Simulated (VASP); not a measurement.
# YTl (Pm-3m) in VASP: notebook

Aim: see how the results for YTl move with the level of theory and the settings. Levels: LDA, PBEsol. Tasks: single point, relaxation of cell and atoms.

All numbers are computed with VASP 6.6.1; they aren't measurements. Logs are shortened: lines on timing, memory, paths and dates and some standing lists are left out, and cuts for length are marked.

**1. The cell of the first run**

Symmetry: Pm-3m, No. 221, cubic system. Conventional cell: a = 3.692 Å, b = 3.692 Å, c = 3.692 Å, α = 90.00°, β = 90.00°, γ = 90.00°. Within 4.2 Å of Y (site symmetry m-3m) lie 8 Tl at 3.20 Å and 6 Y at 3.69 Å. Tl (site symmetry m-3m) has 8 Y at 3.20 Å and 6 Tl at 3.69 Å within 4.2 Å.

**2. Single point, LDA**

Input file INCAR:

```
PREC     = Accurate       # precision mode
ENCUT    = 500            # plane-wave cutoff, eV
EDIFF    = 1E-6           # SCF threshold, eV
ISMEAR   = 1              # smearing method
SIGMA    = 0.1            # smearing width, eV
LREAL    = False          # projectors in reciprocal space
LASPH    = True           # aspherical terms in the spheres
NELM     = 120            # most SCF steps
ALGO     = Normal         # electronic algorithm
ISIF     = 2              # what is computed and relaxed
LWAVE    = False          # write WAVECAR
LCHARG   = False          # write CHGCAR
NBANDS   = 19             # bands
GGA_COMPAT= False
```

Input file KPOINTS:

```
Automatic mesh
0
Gamma
  6 6 6
```

Input file POSCAR:

```
YTl
1.0
    3.6921195216      0.0000000000      0.0000000000
    0.0000000000      3.6921195216      0.0000000000
    0.0000000000      0.0000000000      3.6921195216
Y Tl
1 1
Direct
    0.5000000000      0.5000000000      0.5000000000
    0.0000000000      0.0000000000      0.0000000000
```

Potentials or basis: VASP PAW LDA potentials, release 64 (Y_sv, Tl_d).

Launch:

```bash
cat potpaw_LDA.64/Y_sv/POTCAR potpaw_LDA.64/Tl_d/POTCAR > POTCAR
mpirun -np 1 vasp_std > vasp.out
```

OUTCAR:

```text
PREC = Accurate
   ENCUT = 500
   EDIFF = 1E-6
   ISMEAR = 1
   LREAL = False
   LASPH = True
   NELM = 120
   ISIF = 2

 ion  position               nearest neighbor table
   1  0.500  0.500  0.500-   2 3.20   2 3.20   2 3.20   2 3.20   2 3.20   2 3.20   2 3.20   2 3.20

   2  0.000  0.000  0.000-   1 3.20   1 3.20   1 3.20   1 3.20   1 3.20   1 3.20   1 3.20   1 3.20

  LATTYP: Found a simple cubic cell.
 ALAT       =     3.6921195216

  Lattice vectors:

 A1 = (   3.6921195216,   0.0000000000,   0.0000000000)
 A2 = (   0.0000000000,   3.6921195216,   0.0000000000)
 A3 = (   0.0000000000,   0.0000000000,   3.6921195216)

Analysis of symmetry for initial positions (statically):
=====================================================================
 Subroutine PRICEL returns:
 Original cell was already a primitive cell.

 Routine SETGRP: Setting up the symmetry group for a
 simple cubic supercell.

 Subroutine GETGRP returns: Found 48 space group operations
 (whereof 48 operations were pure point group operations)
 out of a pool of 48 trial point group operations.

The static configuration has the point symmetry O_h .

Analysis of symmetry for dynamics (positions and initial velocities):
=====================================================================
 Subroutine PRICEL returns:
 Original cell was already a primitive cell.

 Routine SETGRP: Setting up the symmetry group for a
 simple cubic supercell.

 Subroutine GETGRP returns: Found 48 space group operations
 (whereof 48 operations were pure point group operations)
 out of a pool of 48 trial point group operations.

The dynamic configuration has the point symmetry O_h .

 Subroutine INISYM returns: Found 48 space group operations
 (whereof 48 operations are pure point group operations),
 and found     1 'primitive' translations

----------------------------------------------------------------------------------------

                                     Primitive cell

  volume of cell :      50.3300

  direct lattice vectors                    reciprocal lattice vectors
     3.692119522  0.000000000  0.000000000     0.270847136  0.000000000  0.000000000
     0.000000000  3.692119522  0.000000000     0.000000000  0.270847136  0.000000000
     0.000000000  0.000000000  3.692119522     0.000000000  0.000000000  0.270847136

  length of vectors
     3.692119522  3.692119522  3.692119522     0.270847136  0.270847136  0.270847136

  position of ions in fractional coordinates (direct lattice)
     0.500000000  0.500000000  0.500000000
     0.000000000  0.000000000  0.000000000

  ion indices of the primitive-cell ions
   primitive index   ion index
                 1           1
                 2           2

----------------------------------------------------------------------------------------

 KPOINTS: Automatic mesh

Automatic generation of k-mesh.
 Grid dimensions read from file:
 generate k-points for:    6    6    6

 Generating k-lattice:

  Cartesian coordinates                     Fractional coordinates (reciprocal lattice)
     0.045141189  0.000000000  0.000000000     0.166666667  0.000000000  0.000000000
     0.000000000  0.045141189  0.000000000     0.000000000  0.166666667  0.000000000
     0.000000000  0.000000000  0.045141189     0.000000000  0.000000000  0.166666667

  Length of vectors
     0.045141189  0.045141189  0.045141189

  Shift w.r.t. Gamma in fractional coordinates (k-lattice)
     0.000000000  0.000000000  0.000000000

 Subroutine IBZKPT returns following result:
 ===========================================

 Found     20 irreducible k-points:

 Following reciprocal coordinates:
            Coordinates               Weight
  0.000000  0.000000  0.000000      1.000000
  0.166667  0.000000  0.000000      6.000000
  0.333333  0.000000  0.000000      6.000000
  0.500000  0.000000  0.000000      3.000000
  0.166667  0.166667  0.000000     12.000000
  0.333333  0.166667  0.000000     24.000000
[... 12 lines left out ...]
  0.500000  0.500000  0.333333      6.000000
  0.500000  0.500000  0.500000      1.000000
   k-points           NKPTS =     20   k-points in BZ     NKDIM =     20   number of bands    NBANDS=     19
   number of dos      NEDOS =    301   number of ions     NIONS =      2
   total plane-waves  NPLWV =  21952
   dimension x,y,z NGX =    28 NGY =   28 NGZ =   28
   dimension x,y,z NGXF=    56 NGYF=   56 NGZF=   56
   ions per type =               1   1
   NGX,Y,Z   is equivalent  to a cutoff of  12.61, 12.61, 12.61 a.u.
   NGXF,Y,Z  is equivalent  to a cutoff of  25.22, 25.22, 25.22 a.u.
 SYSTEM =  unknown system
   PREC   = accura    normal or accurate (medium, high low for compatibility)
   ISTART =      0    job   : 0-new  1-cont  2-samecut
   ICHARG =      2    charge: 1-file 2-atom 10-const
   ISPIN  =      1    spin polarized calculation?
   LNONCOLLINEAR =      F non collinear calculations
   LSORBIT =      F    spin-orbit coupling
   LASPH  =      T    aspherical Exc in radial PAW
   ENCUT  =  500.0 eV  36.75 Ry    6.06 a.u.   6.73  6.73  6.73*2*pi/ulx,y,z
   NELM   =    120;   NELMIN=  2; NELMDL= -5     # of ELM steps
   EDIFF  = 0.1E-05   stopping-criterion for ELM
   LREAL  =      F    real-space projection
   EDIFFG = 0.1E-04   stopping-criterion for IOM
   NSW    =      0    number of steps for IOM
   IBRION =     -1    ionic relax: 0-MD 1-quasi-New 2-CG
   NFREE  =      0    steps in history (QN), initial steepest desc. (CG)
   ISIF   =      2    stress and relaxation
   ISYM   =      2    0-nonsym 1-usesym 2-fastsym
   POTIM  = 0.5000    time-step for ionic-motion
   TEBEG  =    0.0;   TEEND  =   0.0 temperature during run
   PSTRESS=    0.0 pullay stress
   NELECT =      24.0000    total number of electrons
   NUPDOWN=      -1.0000    fix difference up-down
   EMIN   =  10.00;   EMAX   =-10.00  energy-range for DOS
   EFERMI =   0.00;   METHOD = LEGACY
   ISMEAR =     1;   SIGMA  =   0.10  broadening in eV -4-tet -1-fermi 0-gaus
   EFERMI_NEDOS =   21; number of points for ismear=-14 and -15
   IALGO  =     38    algorithm
   IMIX   =      4    mixing-type and parameters
     AMIX     =   0.40;   BMIX     =  1.00
     AMIX_MAG =   1.60;   BMIX_MAG =  1.00
  volume/ion in A,a.u.               =      25.17       169.82
  Fermi-wavevector in a.u.,A,eV,Ry     =   1.278997  2.416954 22.256860  1.635833
  Thomas-Fermi vector in A             =   2.411508
   LORBIT       =      0    0 simple, 1 ext, 2 COOP (PROOUT), +10 PAW based schemes
   GGA     = CA    functional components
   LHFCALC =     F    Hartree Fock is set to
   AEXX    =    0.0000 exact exchange contribution
   IVDW    =     0    specifies the selected vdW correction
   LEPSILON=     F    determine dielectric tensor
   LRPA    =     F    only Hartree local field effects (RPA)
 non-spin polarized calculation
 Methfessel and Paxton  Order N= 1 SIGMA  =   0.10
  energy-cutoff  :      500.00
  volume of cell :       50.33
 maximum number of plane-waves:      1328
 NGX is ok and might be reduce to    28
   NGX = 13   NGY = 13   NGZ = 13

 number of electron      24.0000004 magnetization

 Free energy of the ion-electron system (eV)
  ---------------------------------------------------
  ext. energy  EPLUGINS =         0.00000000
  ---------------------------------------------------
  free energy    TOTEN  =       -10.86314657 eV

  energy without entropy =      -10.86192721  energy(sigma->0) =      -10.86274012

 E-fermi :   6.2901     XC(G=0): -10.9622

 val. band max:        6.2794706864   @ k =   0.5000   0.0000   0.0000
 cond. band min:       6.2998319424   @ k =   0.1667   0.1667   0.1667
 fundamental gap:      0.0203612560
 Fermi energy:         6.2900779855

 k-point     1 :       0.0000    0.0000    0.0000
  band No.  band energies     occupation
      1     -36.3075      2.00000
      2     -16.3543      2.00000
      3     -16.3543      2.00000
      4     -16.3543      2.00000
      5      -5.5281      2.00000
      6      -5.5281      2.00000
[... 11 lines left out ...]
     18      10.0132      0.00000
     19      12.4067      0.00000

 k-point     2 :       0.1667    0.0000    0.0000
  band No.  band energies     occupation
      1     -36.3032      2.00000
      2     -16.4261      2.00000
      3     -16.3500      2.00000
      4     -16.3500      2.00000
      5      -5.5153      2.00000
      6      -5.4471      2.00000
[... 11 lines left out ...]
     18      11.6241      0.00000
     19      13.9770      0.00000

 k-point     3 :       0.3333    0.0000    0.0000
  band No.  band energies     occupation
      1     -36.2947      2.00000
      2     -16.5659      2.00000
      3     -16.3414      2.00000
      4     -16.3414      2.00000
      5      -5.4895      2.00000
      6      -5.2883      2.00000
[... 11 lines left out ...]
     18      13.6986      0.00000
     19      14.6362      0.00000

 k-point     4 :       0.5000    0.0000    0.0000
  band No.  band energies     occupation
      1     -36.2904      2.00000
      2     -16.6340      2.00000
      3     -16.3371      2.00000
      4     -16.3371      2.00000
      5      -5.4765      2.00000
      6      -5.3020      2.00000
[... 11 lines left out ...]
     18      14.1462      0.00000
     19      15.8199      0.00000

 k-point     5 :       0.1667    0.1667    0.0000
  band No.  band energies     occupation
      1     -36.2991      2.00000
      2     -16.4267      2.00000
      3     -16.4118      2.00000
      4     -16.3449      2.00000
      5      -5.4733      2.00000
      6      -5.3982      2.00000
[... 11 lines left out ...]
     18      12.4743      0.00000
     19      15.4454      0.00000

 k-point     6 :       0.3333    0.1667    0.0000
  band No.  band energies     occupation
      1     -36.2907      2.00000
      2     -16.5547      2.00000
      3     -16.4052      2.00000
      4     -16.3346      2.00000
      5      -5.4434      2.00000
      6      -5.3396      2.00000
[... 11 lines left out ...]
     18      13.8920      0.00000
     19      14.6855      0.00000

 k-point     7 :       0.5000    0.1667    0.0000
  band No.  band energies     occupation
      1     -36.2864      2.00000
      2     -16.6203      2.00000
      3     -16.3987      2.00000
      4     -16.3294      2.00000
      5      -5.4326      2.00000
      6      -5.3632      2.00000
[... 11 lines left out ...]
     18      13.7789      0.00000
     19      14.4009      0.00000

 k-point     8 :       0.3333    0.3333    0.0000
  band No.  band energies     occupation
      1     -36.2826      2.00000
      2     -16.5384      2.00000
      3     -16.5240      2.00000
      4     -16.3209      2.00000
      5      -5.4341      2.00000
      6      -5.3975      2.00000
[... 168 lines left out ...]
 k-point    16 :       0.5000    0.5000    0.1667
  band No.  band energies     occupation
      1     -36.2706      2.00000
      2     -16.5737      2.00000
      3     -16.5737      2.00000
      4     -16.3707      2.00000
      5      -5.4943      2.00000
      6      -5.3764      2.00000
[... 11 lines left out ...]
     18      12.5352      0.00000
     19      13.8572      0.00000

 k-point    17 :       0.3333    0.3333    0.3333
  band No.  band energies     occupation
      1     -36.2706      2.00000
      2     -16.5114      2.00000
      3     -16.5087      2.00000
      4     -16.5087      2.00000
      5      -5.4291      2.00000
      6      -5.3657      2.00000
[... 11 lines left out ...]
     18      12.7976      0.00000
     19      13.7856      0.00000

 k-point    18 :       0.5000    0.3333    0.3333
  band No.  band energies     occupation
      1     -36.2666      2.00000
      2     -16.5707      2.00000
      3     -16.5036      2.00000
      4     -16.5011      2.00000
      5      -5.4406      2.00000
      6      -5.3745      2.00000
[... 11 lines left out ...]
     18      13.8797      0.00000
     19      14.0199      0.00000

 k-point    19 :       0.5000    0.5000    0.3333
  band No.  band energies     occupation
      1     -36.2626      2.00000
      2     -16.5634      2.00000
      3     -16.5634      2.00000
      4     -16.4966      2.00000
      5      -5.4246      2.00000
      6      -5.3868      2.00000
[... 11 lines left out ...]
     18      12.3608      0.00000
     19      14.5950      0.00000

 k-point    20 :       0.5000    0.5000    0.5000
  band No.  band energies     occupation
      1     -36.2586      2.00000
      2     -16.5582      2.00000
      3     -16.5582      2.00000
      4     -16.5582      2.00000
      5      -5.3916      2.00000
      6      -5.3916      2.00000
[... 11 lines left out ...]
     18      11.3035      0.00000
     19      13.6620      0.00000

------------------------ aborting loop because EDIFF is reached ----------------------------------------

  FORCE on cell =-STRESS in cart. coord.  units (eV):
  Direction    XX          YY          ZZ          XY          YZ          ZX
  --------------------------------------------------------------------------------------
  -------------------------------------------------------------------------------------
  Total        0.0126059      0.0126059      0.0126059     -0.0000000      0.0000000     -0.0000000
  in kB        0.4012877      0.4012877      0.4012877     -0.0000000      0.0000000     -0.0000000
  external PRESSURE =       0.4012877 kB  Pullay stress =       0.0000000 kB

 VOLUME and BASIS-vectors are now :
 -----------------------------------------------------------------------------
  energy-cutoff  :      500.00
  volume of cell :       50.33
      direct lattice vectors                 reciprocal lattice vectors
     3.692119522  0.000000000  0.000000000     0.270847136  0.000000000  0.000000000
     0.000000000  3.692119522  0.000000000     0.000000000  0.270847136  0.000000000
     0.000000000  0.000000000  3.692119522     0.000000000  0.000000000  0.270847136

 POSITION                                       TOTAL-FORCE (eV/Angst)
 -----------------------------------------------------------------------------------
      1.84606      1.84606      1.84606         0.000000      0.000000      0.000000
      0.00000      0.00000      0.00000         0.000000      0.000000      0.000000
 -----------------------------------------------------------------------------------
    total drift:                               -0.000000      0.000000      0.000000

  FREE ENERGIE OF THE ION-ELECTRON SYSTEM (eV)
  ---------------------------------------------------
  free  energy   TOTEN  =       -10.8631465749 eV

  energy  without entropy=      -10.8619272086  energy(sigma->0) =      -10.86274012
```

Wall time 18 s (1 thread of Intel Xeon 8481C, shared host); peak memory 0.16 GiB.

Results:

```yaml
Free_energy: -10.8631 eV
Pressure: 0.0 GPa
Band_gap_on_the_k_mesh: zero (bands 12 and 13 overlap by 2.78 eV)
```

Caveat: spin-orbit coupling is left out, which moves the levels of the heavy elements.

**3. Relaxation of cell and atoms, PBEsol**

This run uses another cell than the first one, of 26.39 Å³/atom.

Input file INCAR:

```
ALGO = Normal ; EDIFF = 1E-7
EDIFFG = -0.05 ; ENCUT = 500
GGA = PS ; GGA_COMPAT = F
IBRION = 2 ; ISIF = 3
ISMEAR = 1 ; LASPH = T
LCHARG = F ; LREAL = F
LWAVE = F ; NELM = 120
NELMIN = 4 ; NSW = 80
PREC = Accurate ; SIGMA = 0.1
```

Input file KPOINTS:

```
k-points
0
Gamma
  6 6 6
```

Input file POSCAR:

```
YTl
1.0
    3.7510000000      0.0000000000      0.0000000000
    0.0000000000      3.7510000000      0.0000000000
    0.0000000000      0.0000000000      3.7510000000
Y Tl
1 1
Direct
    0.5000000000      0.5000000000      0.5000000000
    0.0000000000      0.0000000000      0.0000000000
```

Potentials or basis: VASP PAW PBE potentials, release 64 (Y_sv, Tl_d).

Launch:

```bash
cat potpaw_PBE.64/Y_sv/POTCAR potpaw_PBE.64/Tl_d/POTCAR > POTCAR
mpirun -np 1 vasp_std > vasp.out
```

Wall time 35 s (1 thread of Intel Xeon 8481C, shared host); peak memory 0.18 GiB.

The run converged. Its results:

```yaml
Free_energy: -10.3391 eV
Relaxed_volume: 26.05 Å³/atom
Relaxed_cell: a = 3.735 Å, b = 3.735 Å, c = 3.735 Å, α = 90.00°, β = 90.00°, γ = 90.00°
Space_group_after_relaxing_to_0.1_Å: Pm-3m (No. 221)
Energy_gained_by_relaxing: 0.4 meV/atom
Ionic_steps: 2
Pressure_after_relaxing: 0.2 GPa
Band_gap_on_the_k_mesh: zero (bands 12 and 13 overlap by 2.68 eV)
```

The path:
| step | energy change (eV) | largest force (eV/Å) | pressure (GPa) | volume (Å³) |
| --- | --- | --- | --- | --- |
| 1 | 0.0000 | 0.0000 | -0.54 | 52.78 |
| 2 | -0.0008 | 0.0000 | 0.18 | 52.10 |

Final structure:
```yaml
crystal:
  lattice:
    - [3.73495, 0.00000, 0.00000]
    - [0.00000, 3.73495, 0.00000]
    - [0.00000, 0.00000, 3.73495]
  atoms:
    - { symbol: Y, position: [0.50000, 0.50000, 0.50000] }
    - { symbol: Tl, position: [0.00000, 0.00000, 0.00000] }
```

Levels at points of the mesh, in eV from the Fermi level:
```csv
k point,band 8,band 9,band 10,band 11,band 12,band 13,band 14,band 15,band 16
"(0.00, 0.00, 0.00)",-11.40,-11.40,-9.06,-0.08,-0.08,3.19,3.19,3.19,3.64
"(0.50, 0.00, 0.00)",-11.37,-11.36,-6.86,-4.14,0.05,0.66,0.66,3.51,4.63
"(0.50, 0.50, 0.00)",-11.51,-11.16,-6.35,-1.40,-1.40,-0.04,2.48,2.48,4.34
"(0.50, 0.50, 0.50)",-11.16,-11.16,-4.26,-2.51,-2.51,-2.51,4.40,4.40,4.40
```

Caveat: the PAW data sets were made with another functional, which shifts forces and pressure a little; spin-orbit coupling is left out, which moves the levels of the heavy elements.

The gap in the log of VASP goes by the Fermi energy; the results here count the filled bands.